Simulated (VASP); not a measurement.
# Be3Rh (P6_3/mmc) in VASP: further runs

Be3Rh is run at these levels: PBEsol; tasks: single point, relaxation of cell and atoms.

Everything below comes from runs of VASP 6.6.1. Logs are shortened: lines on timing, memory, paths and dates and some standing lists are left out, and cuts for length are marked.

## 1. The cell of the first run

It takes space group P6_3/mmc (No. 194, hexagonal). The conventional cell has a = 4.786 Å, b = 4.786 Å, c = 3.729 Å, α = 90.00°, β = 90.00°, γ = 120.00°. Be (site symmetry mm2) has 8 Be at 2.29 to 2.48 Å and 4 Rh at 2.35 to 2.39 Å within 3.0 Å. Within 3.1 Å of Rh (site symmetry -6m2) lie 12 Be at 2.35 to 2.39 Å.

## 2. Single point, PBEsol

INCAR reads:

```
PREC     = Accurate       # precision mode
ENCUT    = 520            # plane-wave cutoff, eV
EDIFF    = 1E-6           # SCF threshold, eV
ISMEAR   = -1             # smearing method
SIGMA    = 0.05           # smearing width, eV
LREAL    = F              # projectors in reciprocal space
LASPH    = T              # aspherical terms in the spheres
NELM     = 60             # most SCF steps
ALGO     = Normal         # electronic algorithm
ISIF     = 2              # what is computed and relaxed
LWAVE    = F              # write WAVECAR
LCHARG   = T              # write CHGCAR
GGA      = PS             # functional
LELF     = T              # ELF
LVHAR    = T            
NBANDS   = 31             # bands
```

KPOINTS reads:

```
regular mesh
0
Gamma
  6 6 7
```

POSCAR reads:

```
Be3Rh
1.0
    4.7859924609      0.0000000029      0.0000000000
   -2.3929962330      4.1447910521      0.0000000000
    0.0000000000      0.0000000000      3.7291469114
Be Rh
6 2
Direct
    0.1606875360      0.3213750720      0.2500000000
    0.6786249280      0.8393124640      0.2500000000
    0.1606875360      0.8393124640      0.2500000000
    0.8393124640      0.6786249280      0.7500000000
    0.3213750720      0.1606875360      0.7500000000
    0.8393124640      0.1606875360      0.7500000000
    0.3333333333      0.6666666667      0.7500000000
    0.6666666667      0.3333333333      0.2500000000
```

Potentials or basis: VASP PAW PBE potentials, release 64 (Be, Rh_pv).

Started as:

```console
cat potpaw_PBE.64/Be/POTCAR potpaw_PBE.64/Rh_pv/POTCAR > POTCAR
mpirun -np 1 vasp_std > vasp.out
```

OUTCAR:

```text
PREC = Accurate
   ENCUT = 520
   EDIFF = 1E-6
   ISMEAR = -1
   LREAL = F
   LASPH = T
   NELM = 60
   ISIF = 2
   GGA = PS

 ion  position               nearest neighbor table
   1  0.161  0.321  0.250-   6 2.29   6 2.29   5 2.29   5 2.29   2 2.31   3 2.31   7 2.35   7 2.35
                             8 2.39   8 2.39
   2  0.679  0.839  0.250-   4 2.29   4 2.29   6 2.29   6 2.29   3 2.31   1 2.31   7 2.35   7 2.35
                             8 2.39   8 2.39
   3  0.161  0.839  0.250-   4 2.29   4 2.29   5 2.29   5 2.29   2 2.31   1 2.31   7 2.35   7 2.35
                             8 2.39   8 2.39
   4  0.839  0.679  0.750-   3 2.29   3 2.29   2 2.29   2 2.29   5 2.31   6 2.31   8 2.35   8 2.35
                             7 2.39   7 2.39
   5  0.321  0.161  0.750-   1 2.29   1 2.29   3 2.29   3 2.29   6 2.31   4 2.31   8 2.35   8 2.35
                             7 2.39   7 2.39
   6  0.839  0.161  0.750-   1 2.29   1 2.29   2 2.29   2 2.29   5 2.31   4 2.31   8 2.35   8 2.35
                             7 2.39   7 2.39
   7  0.333  0.667  0.750-   3 2.35   3 2.35   2 2.35   2 2.35   1 2.35   1 2.35   4 2.39   5 2.39
                             6 2.39   6 2.39   4 2.39   5 2.39   8 3.33   8 3.33   8 3.33   8 3.33
   8  0.667  0.333  0.250-   6 2.35   6 2.35   5 2.35   5 2.35   4 2.35   4 2.35   1 2.39   2 2.39
                             3 2.39   3 2.39   1 2.39   2 2.39   7 3.33   7 3.33   7 3.33   7 3.33

  LATTYP: Found a hexagonal cell.
 ALAT       =     4.7859924609
 C/A-ratio  =     0.7791794370

  Lattice vectors:

 A1 = (   4.7859924609,   0.0000000029,   0.0000000000)
 A2 = (  -2.3929962330,   4.1447910521,   0.0000000000)
 A3 = (   0.0000000000,   0.0000000000,   3.7291469114)

Analysis of symmetry for initial positions (statically):
=====================================================================
 Subroutine PRICEL returns:
 Original cell was already a primitive cell.

 Routine SETGRP: Setting up the symmetry group for a
 hexagonal supercell.

 Subroutine GETGRP returns: Found 24 space group operations
 (whereof 12 operations were pure point group operations)
 out of a pool of 24 trial point group operations.

The static configuration has the point symmetry D_3d.
 The point group associated with its full space group is D_6h.

Analysis of symmetry for dynamics (positions and initial velocities):
=====================================================================
 Subroutine PRICEL returns:
 Original cell was already a primitive cell.

 Routine SETGRP: Setting up the symmetry group for a
 hexagonal supercell.

 Subroutine GETGRP returns: Found 24 space group operations
 (whereof 12 operations were pure point group operations)
 out of a pool of 24 trial point group operations.

The dynamic configuration has the point symmetry D_3d.
 The point group associated with its full space group is D_6h.

 Subroutine INISYM returns: Found 24 space group operations
 (whereof 12 operations are pure point group operations),
 and found     1 'primitive' translations

----------------------------------------------------------------------------------------

                                     Primitive cell

  volume of cell :      73.9749

  direct lattice vectors                    reciprocal lattice vectors
     4.785992461  0.000000003  0.000000000     0.208943079  0.120633343  0.000000000
    -2.392996233  4.144791052  0.000000000    -0.000000000  0.241266686  0.000000000
     0.000000000  0.000000000  3.729146911     0.000000000  0.000000000  0.268157845

  length of vectors
     4.785992461  4.785992461  3.729146911     0.241266686  0.241266686  0.268157845

  position of ions in fractional coordinates (direct lattice)
     0.160687536  0.321375072  0.250000000
     0.678624928  0.839312464  0.250000000
     0.160687536  0.839312464  0.250000000
     0.839312464  0.678624928  0.750000000
     0.321375072  0.160687536  0.750000000
     0.839312464  0.160687536  0.750000000
     0.333333333  0.666666667  0.750000000
     0.666666667  0.333333333  0.250000000

  ion indices of the primitive-cell ions
   primitive index   ion index
                 1           1
                 2           2
                 3           3
                 4           4
                 5           5
                 6           6
                 7           7
                 8           8

----------------------------------------------------------------------------------------

 KPOINTS: regular mesh

Automatic generation of k-mesh.
 Grid dimensions read from file:
 generate k-points for:    6    6    7

 Generating k-lattice:

  Cartesian coordinates                     Fractional coordinates (reciprocal lattice)
     0.034823846  0.020105557  0.000000000     0.166666667  0.000000000  0.000000000
    -0.000000000  0.040211114  0.000000000     0.000000000  0.166666667  0.000000000
     0.000000000  0.000000000  0.038308264     0.000000000  0.000000000  0.142857143

  Length of vectors
     0.040211114  0.040211114  0.038308264

  Shift w.r.t. Gamma in fractional coordinates (k-lattice)
     0.000000000  0.000000000  0.000000000

 Subroutine IBZKPT returns following result:
 ===========================================

 Found     28 irreducible k-points:

 Following reciprocal coordinates:
            Coordinates               Weight
  0.000000  0.000000  0.000000      1.000000
  0.166667  0.000000  0.000000      6.000000
  0.333333  0.000000  0.000000      6.000000
  0.500000  0.000000  0.000000      3.000000
  0.166667  0.166667  0.000000      6.000000
  0.333333  0.166667  0.000000     12.000000
[... 16 lines left out ...]
  0.166667  0.000000  0.428571     12.000000
  0.333333  0.000000  0.428571     12.000000
 [... further k-points ...]
   k-points           NKPTS =     28   k-points in BZ     NKDIM =     28   number of bands    NBANDS=     31
   number of dos      NEDOS =    301   number of ions     NIONS =      8
   total plane-waves  NPLWV =  36288
   dimension x,y,z NGX =    36 NGY =   36 NGZ =   28
   dimension x,y,z NGXF=    72 NGYF=   72 NGZF=   56
   ions per type =               6   2
   NGX,Y,Z   is equivalent  to a cutoff of  12.50, 12.50, 12.48 a.u.
   NGXF,Y,Z  is equivalent  to a cutoff of  25.01, 25.01, 24.96 a.u.
 SYSTEM =  unknown system
   PREC   = accura    normal or accurate (medium, high low for compatibility)
   ISTART =      0    job   : 0-new  1-cont  2-samecut
   ICHARG =      2    charge: 1-file 2-atom 10-const
   ISPIN  =      1    spin polarized calculation?
   LNONCOLLINEAR =      F non collinear calculations
   LSORBIT =      F    spin-orbit coupling
   LASPH  =      T    aspherical Exc in radial PAW
   ENCUT  =  520.0 eV  38.22 Ry    6.18 a.u.   8.90  8.90  6.93*2*pi/ulx,y,z
   NELM   =     60;   NELMIN=  2; NELMDL= -5     # of ELM steps
   EDIFF  = 0.1E-05   stopping-criterion for ELM
   LREAL  =      F    real-space projection
   EDIFFG = 0.1E-04   stopping-criterion for IOM
   NSW    =      0    number of steps for IOM
   IBRION =     -1    ionic relax: 0-MD 1-quasi-New 2-CG
   NFREE  =      0    steps in history (QN), initial steepest desc. (CG)
   ISIF   =      2    stress and relaxation
   ISYM   =      2    0-nonsym 1-usesym 2-fastsym
   POTIM  = 0.5000    time-step for ionic-motion
   TEBEG  =    0.0;   TEEND  =   0.0 temperature during run
   PSTRESS=    0.0 pullay stress
   NELECT =      42.0000    total number of electrons
   NUPDOWN=      -1.0000    fix difference up-down
   EMIN   =  10.00;   EMAX   =-10.00  energy-range for DOS
   EFERMI =   0.00;   METHOD = LEGACY
   ISMEAR =    -1;   SIGMA  =   0.05  broadening in eV -4-tet -1-fermi 0-gaus
   EFERMI_NEDOS =   21; number of points for ismear=-14 and -15
   IALGO  =     38    algorithm
   IMIX   =      4    mixing-type and parameters
     AMIX     =   0.40;   BMIX     =  1.00
     AMIX_MAG =   1.60;   BMIX_MAG =  1.00
  volume/ion in A,a.u.               =       9.25        62.40
  Fermi-wavevector in a.u.,A,eV,Ry     =   1.355595  2.561703 25.002571  1.837637
  Thomas-Fermi vector in A             =   2.482669
   LORBIT       =      0    0 simple, 1 ext, 2 COOP (PROOUT), +10 PAW based schemes
   GGA     = PS    functional components
   LHFCALC =     F    Hartree Fock is set to
   AEXX    =    0.0000 exact exchange contribution
   IVDW    =     0    specifies the selected vdW correction
   LEPSILON=     F    determine dielectric tensor
   LRPA    =     F    only Hartree local field effects (RPA)
 non-spin polarized calculation
  energy-cutoff  :      520.00
  volume of cell :       73.97
 maximum number of plane-waves:      2010
 NGX is ok and might be reduce to    36
   NGX = 17   NGY = 17   NGZ = 13

 number of electron      42.0000010 magnetization

 Free energy of the ion-electron system (eV)
  ---------------------------------------------------
  ext. energy  EPLUGINS =         0.00000000
  ---------------------------------------------------
  free energy    TOTEN  =       -43.83134544 eV

  energy without entropy =      -43.80446954  energy(sigma->0) =      -43.81790749

 E-fermi :   8.6778     XC(G=0): -11.9570

 val. band max:        8.6655318746   @ k =   0.3333   0.1667   0.1429
 cond. band min:       8.7181653864   @ k =   0.5000   0.0000   0.4286
 fundamental gap:      0.0526335118
 Fermi energy:         8.6778083658

 k-point     1 :       0.0000    0.0000    0.0000
  band No.  band energies     occupation
      1     -37.8898      2.00000
      2     -37.8898      2.00000
      3     -37.8531      2.00000
      4     -37.8531      2.00000
      5     -37.7721      2.00000
      6     -37.7391      2.00000
[... 23 lines left out ...]
     30      16.1763      0.00000
     31      17.8766      0.00000

 k-point     2 :       0.1667    0.0000    0.0000
  band No.  band energies     occupation
      1     -37.8907      2.00000
      2     -37.8879      2.00000
      3     -37.8548      2.00000
      4     -37.8521      2.00000
      5     -37.7701      2.00000
      6     -37.7411      2.00000
[... 740 lines left out ...]
 k-point    24 :       0.3333    0.0000    0.4286
  band No.  band energies     occupation
      1     -37.8764      2.00000
      2     -37.8755      2.00000
      3     -37.8709      2.00000
      4     -37.8661      2.00000
      5     -37.7651      2.00000
      6     -37.7608      2.00000
[... 23 lines left out ...]
     30      17.0199      0.00000
     31      17.0439      0.00000

 [... further k-points ...]

------------------------ aborting loop because EDIFF is reached ----------------------------------------

  FORCE on cell =-STRESS in cart. coord.  units (eV):
  Direction    XX          YY          ZZ          XY          YZ          ZX
  --------------------------------------------------------------------------------------
  -------------------------------------------------------------------------------------
  Total        0.1362555      0.1362555      0.1336081     -0.0000000      0.0000000     -0.0000000
  in kB        2.9510765      2.9510765      2.8937383     -0.0000000      0.0000000     -0.0000000
  external PRESSURE =       2.9319638 kB  Pullay stress =       0.0000000 kB

 VOLUME and BASIS-vectors are now :
 -----------------------------------------------------------------------------
  energy-cutoff  :      520.00
  volume of cell :       73.97
      direct lattice vectors                 reciprocal lattice vectors
     4.785992461  0.000000003  0.000000000     0.208943079  0.120633343  0.000000000
    -2.392996233  4.144791052  0.000000000    -0.000000000  0.241266686  0.000000000
     0.000000000  0.000000000  3.729146911     0.000000000  0.000000000  0.268157845

 POSITION                                       TOTAL-FORCE (eV/Angst)
 -----------------------------------------------------------------------------------
     -0.00000      1.33203      0.93229        -0.000000      0.000115      0.000000
      1.23942      3.47877      0.93229        -0.000099     -0.000057      0.000000
     -1.23942      3.47877      0.93229         0.000099     -0.000057     -0.000000
      2.39300      2.81276      2.79686         0.000000     -0.000115     -0.000000
      1.15357      0.66602      2.79686         0.000099      0.000057      0.000000
      3.63242      0.66602      2.79686        -0.000099      0.000057     -0.000000
     -0.00000      2.76319      2.79686         0.000000     -0.000000      0.000000
      2.39300      1.38160      0.93229        -0.000000     -0.000000      0.000000
 -----------------------------------------------------------------------------------
    total drift:                               -0.000000      0.000000      0.000000

  FREE ENERGIE OF THE ION-ELECTRON SYSTEM (eV)
  ---------------------------------------------------
  free  energy   TOTEN  =       -43.8313454375 eV

  energy  without entropy=      -43.8044695387  energy(sigma->0) =      -43.81790749
```

Run time: 48 s. Hardware: 1 thread of Intel Xeon Platinum 8488C (Sapphire Rapids), shared host; peak memory 0.21 GiB.

What came out:

| Item | Value |
| --- | --- |
| Free energy | -43.8313 eV |
| Pressure | 0.3 GPa |
| Band gap on the k mesh | zero (band 21 reaches 10.39 eV, above the bottom of band 22 at 7.77 eV) |

Caveat: the PAW data sets were made with another functional, which shifts forces and pressure a little.

(Continued in part 2 of 2.)
